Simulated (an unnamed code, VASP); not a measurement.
# Ga2S3: VASP beside the unnamed code, part 2 of 2

One calculation is typed for both programs; each brings its own data sets. How far apart do they land? The cell is taken from a series of runs on this material, whose earlier steps may have relaxed, scaled, displaced or heated it; both programs get it as it stands.

VASP 6.6.1 and the unnamed code.

So far: Starting point; VASP: G0W0 gap, LDA.

## (3) the unnamed code: G0W0 gap, LDA

Level of this step: the unnamed code beside VASP: G0W0 on Kohn-Sham DFT, plane waves, LDA (unnamed code).

The unnamed code runs on its PAW soft_1 files.

The same cell, functional (in two slightly different forms) and mesh now go to the unnamed code, which takes its cutoff from its data sets.

input.yaml reads:

```yaml
crystal:
  lattice:
    - [-1.8914278928, 5.7377378584, 2.7532440338]
    - [1.8914278928, -5.7377378584, 2.7532440338]
    - [1.8914278928, 5.7377378584, -2.7532440338]
  atoms:
    - { symbol: Ga, position: [0.1662651347, 0.0055492443, 0.1607158905] }
    - { symbol: Ga, position: [0.8448333538, 0.0055492443, 0.8392841095] }
    - { symbol: S, position: [0.9312355879, 0.2558359951, 0.6753995928] }
    - { symbol: S, position: [0.5804364023, 0.2558359951, 0.3246004072] }
    - { symbol: S, position: [0.2272285312, 0.2272285312, 0.0] }
kpoints:
  mp_grid: { grid: [6, 6, 6] }
hamiltonian:
  xc: lda
  pseudopotentials: { kind: paw, paw: { folder: soft_1 }, xc_functional: pbe }
scf:
  occupations: { method: fixed }
gw:
  n_empty_bands: 411
  ecut_chi: 140
  qp_bands: [v2, c2]
  qp_kpoints: band_edges
  screening: { model: contour_deformation }
```

Run with:

```sh
$ dft run input.yaml --threads 3 --pin off --max-ram 92160MiB --backend cuda --events-out ev --progress --plain --runs-dir out --devices 1 --max-vram 13GiB
```

Numbers of over 12 decimals in the logs are rounded to 6 here.

The program printed:

```text
GPUs: using 1 of 1 available (devices: 1).
Engine: dft, x86_64-unknown-linux-gnu
Pseudopotentials: kind: paw
Pseudopotential: Ga, paw, valence charge 13, recommended cutoff 420 eV (normal), soft_1/Ga.paw
Pseudopotential: S, paw, valence charge 6, recommended cutoff 420 eV (normal), soft_1/S.paw
Functional definition: SPW92
  exchange = slater_x
  correlation = pw_c
device memory: the entry about to start is reckoned to put 2.5 GiB on a device that reports 40.9 GiB free (of which the cap on the GPU budget leaves the run 13.0 GiB)
GPU FFT provider: cuFFT
GPU libraries: cuBLAS 13.8.2, cuFFT 12.4.0, cuSOLVER 12.3.4
Crystal: 5 atoms, lattice volume = 119.519 Å³
Basis set: ecut = 420 eV, 2325 PW (Γ)
Bands: 27, of which v1, the nominal top of the filled ones, is band 22 counted from 1 (21 counted from 0)
Symmetry: 4 space group operations
Space group: Imm2 (ITA 44), of the structure as read, at distance tolerance 4.9e-5 Å
k-points: 46 of 216 (time reversal used)
Non-local potential: Ga, projectors of the file, l = 0: 2, l = 1: 2, l = 2: 3, l = 3: 1
Non-local potential: S, projectors of the file, l = 0: 2, l = 1: 2, l = 2: 1
PAW form: soft (Blöchl's): semilocal exchange-correlation on the pseudo side does not see the compensation charge
PAW frozen core: Ga, regenerated for the run's functional, and the local potential with it (the file was generated under x = pbe(κ = 0.804, μ = 0.219515), c = pbe(β = 0.066725))
PAW frozen core: S, regenerated for the run's functional, and the local potential with it (the file was generated under x = pbe(κ = 0.804, μ = 0.219515), c = pbe(β = 0.066725))
PAW one-centre angular grid: Ga, 590 points (default); XC on 64 Gauss nodes
PAW one-centre angular grid: S, 110 points (default); XC on 64 Gauss nodes
Initial density: superposition of atomic densities (chi_scale 0.1, normalization cell, long waves kept (reshape's long-wave potential 0.05 eV rms))
Initial wavefunctions: pseudopotential atomic-orbital guess
GPU buffer pool allocated for 91125 grid points (all kernels)
GPU transforms: local potential and band sums: pruned to the plane-wave sphere, on 45×45×45
Functional: x = slater, c = lda
SCF iter   1: F=—  HF=-10026.185933 eV  |F-HF|=—  |Δ(HF+E_count)|=         —  Δρ=4.61e-2  dr2=1.57e0  ethr=3.10e-3  ⟨swp⟩=5.0  Hψ=5016  notcnv=0  defer=129
preconditioner: auto → Resta (q_TF=auto, 2.310 Å⁻¹)  ε∞=3.5  [insulator: Δε(μ)=1.613 eV  Ē_g=14.142 eV  n_scr=30 (ndim 8)  ℏωp=22.5 eV  f_vac=0.020  ε∞_Penn≈3.5]
SCF iter   2: F=—  HF=-10025.787636 eV  |F-HF|=—  |Δ(HF+E_count)|=   3.98e-1  Δρ=2.12e-2  dr2=3.72e-1  ethr=3.10e-3  ⟨swp⟩=2.2  Hψ=1860  notcnv=0  defer=134
SCF iter   3: F=—  HF=-10025.660287 eV  |F-HF|=—  |Δ(HF+E_count)|=   1.27e-1  Δρ=5.70e-3  dr2=3.13e-2  ethr=8.45e-4  ⟨swp⟩=2.0  Hψ=2288  notcnv=0  defer=137
SCF iter   4: F=—  HF=-10025.638079 eV  |F-HF|=—  |Δ(HF+E_count)|=   2.22e-2  Δρ=1.81e-3  dr2=4.36e-3  ethr=7.12e-5  ⟨swp⟩=2.7  Hψ=2343  notcnv=0  defer=138
SCF iter   5: F=—  HF=-10025.638611 eV  |F-HF|=—  |Δ(HF+E_count)|=   5.33e-4  Δρ=7.02e-4  dr2=7.39e-4  ethr=9.92e-6  ⟨swp⟩=2.1  Hψ=2303  notcnv=0  defer=138
SCF iter   6: F=—  HF=-10025.638714 eV  |F-HF|=—  |Δ(HF+E_count)|=   1.03e-4  Δρ=1.81e-4  dr2=5.45e-5  ethr=1.68e-6  ⟨swp⟩=2.8  Hψ=2230  notcnv=0  defer=138
SCF iter   7: F=—  HF=-10025.638727 eV  |F-HF|=—  |Δ(HF+E_count)|=   1.23e-5  Δρ=7.81e-5  dr2=9.24e-6  ethr=1.24e-7  ⟨swp⟩=3.0  Hψ=2338  notcnv=0  defer=130
SCF iter   8: F=—  HF=-10025.638726 eV  |F-HF|=—  |Δ(HF+E_count)|=   9.68e-7  Δρ=2.27e-5  dr2=7.78e-7  ethr=2.10e-8  ⟨swp⟩=2.1  Hψ=1724  notcnv=0  defer=130
SCF iter   9: F=-10025.638726 eV  HF=-10025.638726 eV  |F-HF|=1.45e-8  |Δ(HF+E_count)|=   4.59e-7  Δρ=6.07e-6  dr2=5.71e-8  ethr=2.27e-10  ⟨swp⟩=11.8  Hψ=5946  notcnv=0
SCF 1 converged in 9 iterations: F = -10025.638726 eV  dr2 = 5.71e-8
  greatest PAW one-centre occupation: 0.995 electrons in one spin orbital (limit 2), on the Ga atom at site 0 (counted from 0), in its partial waves of l = 2
device memory: the entry about to start is reckoned to put 2.8 GiB (of the 3.0 GiB reckoned in all, the device holds 0.2 GiB already) on a device that reports 40.7 GiB free (of which the cap on the GPU budget leaves the run 12.8 GiB)
NSCF: frozen V_eff on 46 k-points, pencils in batches of 32, up to order 108
the band table was solved once the SCF had ended and its energy, with any forces and stress, was formed, with the checks that follow a solve (5783 applications of the Hamiltonian). They found nothing against the state; the energy, forces and stress were not computed again (output.eigenvalues in the input reference)
device memory: the entry about to start is reckoned to put 6.6 GiB on a device that reports 40.9 GiB free (of which the cap on the GPU budget leaves the run 13.0 GiB)
NSCF: frozen V_eff on 46 k-points
G₀W₀ screening: q 1/46
[... further progress lines ...]
[...]
--- Band table (eV; the first three rows and the last of 46) ---
  k-point 0: bands = [... 18 lower, 2.2142, 3.3039, 3.3947, 4.2594, 5.5353, 6.5390, 8.4634, 9.3585, ... 1 higher]
  k-point 1: bands = [... 18 lower, 1.8998, 3.0274, 3.1431, 3.7167, 6.4977, 7.7347, 8.8227, 9.0793, ... 1 higher]
  k-point 2: bands = [... 18 lower, 2.1954, 2.3467, 2.6569, 3.1306, 7.0582, 7.6255, 8.0329, 8.5971, ... 1 higher]
  k-point 45: bands = [... 18 lower, 2.3996, 2.4016, 2.8034, 4.3975, 6.2333, 6.3248, 7.2248, 8.8905, ... 1 higher]
--- G₀W₀: contour deformation, 7 samples at zero and on the imaginary axis and 2 off it, 216 q-points, 411 empty bands' worth ---
  eigenvalues of the whole cell's RPA ε∞ on this k-mesh (on a slab, of 1 + 4πα/V) = 5.2925, 5.7672, 6.1396; static W/v taken at q = 0 is 0.172207
  gw.qp_kpoints: band_edges: 20 of 46 stored k-points solved, in 1 pass; an edge of the gap read off the rows below is read off those points alone
    valence top: of the k-points left out ik 15 came nearest to being solved in a further pass, in band 22 (counted from 1, as in the quasiparticle table): it holds the edge there only if its correction is more favourable than any solved in that band by at least 0.512 eV; those differ by 0.028 eV
    conduction bottom: of the k-points left out ik 1 came nearest to being solved in a further pass, in band 23 (counted from 1, as in the quasiparticle table): it holds the edge there only if its correction is more favourable than any solved in that band by at least 0.870 eV; those differ by 0.233 eV
    ik  band        ε_KS         Σx   Σc(E_QP)       V_xc       Z   E_QP_lin       E_QP  E_QP is
     0    21      3.3947   -18.8089     1.8702   -16.2722  0.7457     2.7200     2.7282  root
     0    22      4.2594   -18.4200     2.1979   -15.4855  0.7353     3.5108     3.5228  root
     0    23      5.5353   -10.3442    -3.5931   -14.5745  0.7809     6.1774     6.1726  root
     0    24      6.5390    -8.2418    -4.1246   -13.0430  0.7832     7.2230     7.2156  root
     3    21      2.5450   -17.9343     2.4329   -14.7661  0.7310     1.7963     1.8097  root
     3    22      2.8150   -17.5598     2.4947   -14.3251  0.7228     2.0568     2.0751  root
     3    23      6.9332    -6.8805    -3.8697   -11.2953  0.7935     7.4826     7.4782  root
     3    24      7.1717    -9.1412    -4.1001   -13.9878  0.7742     7.9279     7.9182  root
     9    21      3.2215   -18.7697     1.9635   -16.1290  0.7456     2.5358     2.5443  root
     9    22      4.2427   -18.3763     2.2250   -15.4103  0.7347     3.4894     3.5016  root
     9    23      5.9725   -10.9723    -3.6548   -15.2687  0.7737     6.6195     6.6141  root
     9    24      6.5554    -8.4920    -4.1215   -13.2986  0.7815     7.2481     7.2405  root
    10    21      2.9814   -18.4569     2.2044   -15.5333  0.7405     2.2515     2.2623  root
    10    22      3.3781   -18.1107     2.3593   -15.0059  0.7304     2.6178     2.6325  root
    10    23      6.6318    -9.8720    -3.9815   -14.5902  0.7754     7.3769     7.3685  root
    10    24      7.1609    -8.6238    -4.1056   -13.4311  0.7787     7.8710     7.8626  root
    11    21      2.8466   -18.0730     2.3321   -15.0082  0.7338     2.1004     2.1138  root
    11    22      2.9748   -17.9050     2.4352   -14.7270  0.7270     2.2158     2.2320  root
    11    23      6.7957    -9.9185    -4.0094   -14.6555  0.7736     7.5318     7.5233  root
    11    24      7.1362    -9.0917    -4.1043   -13.9030  0.7750     7.8518     7.8432  root
    13    21      3.0391   -18.4554     2.0797   -15.6823  0.7403     2.3356     2.3457  root
    13    22      3.8379   -18.0505     2.3199   -14.9817  0.7317     3.0750     3.0890  root
    13    23      6.8738   -10.8111    -4.1457   -15.7275  0.7658     7.6550     7.6444  root
    13    24      7.2982    -9.9522    -4.3078   -15.0345  0.7659     8.0845     8.0726  root
[...]
43    21      2.7741   -18.0968     2.2185   -15.1674  0.7379     2.0521     2.0632  root
    43    22      3.9000   -18.0938     2.3479   -14.9882  0.7311     3.1278     3.1422  root
    43    23      6.8551   -10.7094    -4.1337   -15.6209  0.7668     7.6436     7.6329  root
    43    24      7.4192    -9.4143    -4.2596   -14.4437  0.7700     8.2003     8.1890  root
    45    21      2.8034   -18.2296     2.1518   -15.3853  0.7404     2.1012     2.1110  root
    45    22      4.3975   -18.6131     2.2382   -15.6255  0.7353     3.6360     3.6482  root
    45    23      6.2333   -10.6506    -4.0160   -15.4176  0.7721     6.9931     6.9844  root
    45    24      6.3248    -7.8391    -3.9881   -12.4607  0.7875     6.9644     6.9583  root
```

Wall time 3.5 min (1 × NVIDIA H100 80GB HBM3 (shared by up to 6 runs) with 3 threads of AMD EPYC 7R13 (Zen 3), shared host); peak memory 3.6 GiB.

Reading the cycles: dr2 is the Hartree energy of the density residual (eV), the measure of convergence; HF is the Harris–Foulkes estimate of the energy, which meets the free energy F at convergence.

## (4) Comparison

Known differences besides the potentials themselves: the two LDA forms differ slightly; fixed occupations in the unnamed code, narrow Gaussian smearing in VASP; the cutoff is 420 eV in the unnamed code and 430 eV in VASP; VASP's log shows a relativistic correction to its local exchange, the unnamed code's none; the unnamed code integrates over frequency by contour deformation, VASP on a grid of NOMEGA points; the unnamed code's G0W0 levels solve the quasiparticle equation, VASP's are linearised. Total energies have different zeros and are not compared.

Both answers:

```
                   quantity  unnamed  VASP  difference
  G0W0 gap on the mesh (eV)    2.52  2.57       -0.05
Kohn-Sham gap under it (eV)    1.14  1.15       -0.01
```

## (5) Summary of results

```yaml
difference_in_g0w0_gap_on_the_mesh_g0w0_gap_lda: -0.047 eV
```

In words: The difference in G0W0 gap on the mesh is -0.047 eV (G0W0 gap, LDA). How closely two codes agree says nothing of how well the functional describes the real material.

[Lines on the potential files, build, host, timing and source positions are cut from VASP's logs without a mark.]

[Logs are printed without paths, hosts, clocks, repeated set-up lines and the standing remarks that a program may print on its own settings, such as how far it seeks lower states.]

[Hosts, paths, dates, database ids (printed as entryN), source tags and the programs' standing remarks are cut or masked in the printed files.]

[VASP runs that did not converge can be left out without a line of their own.]
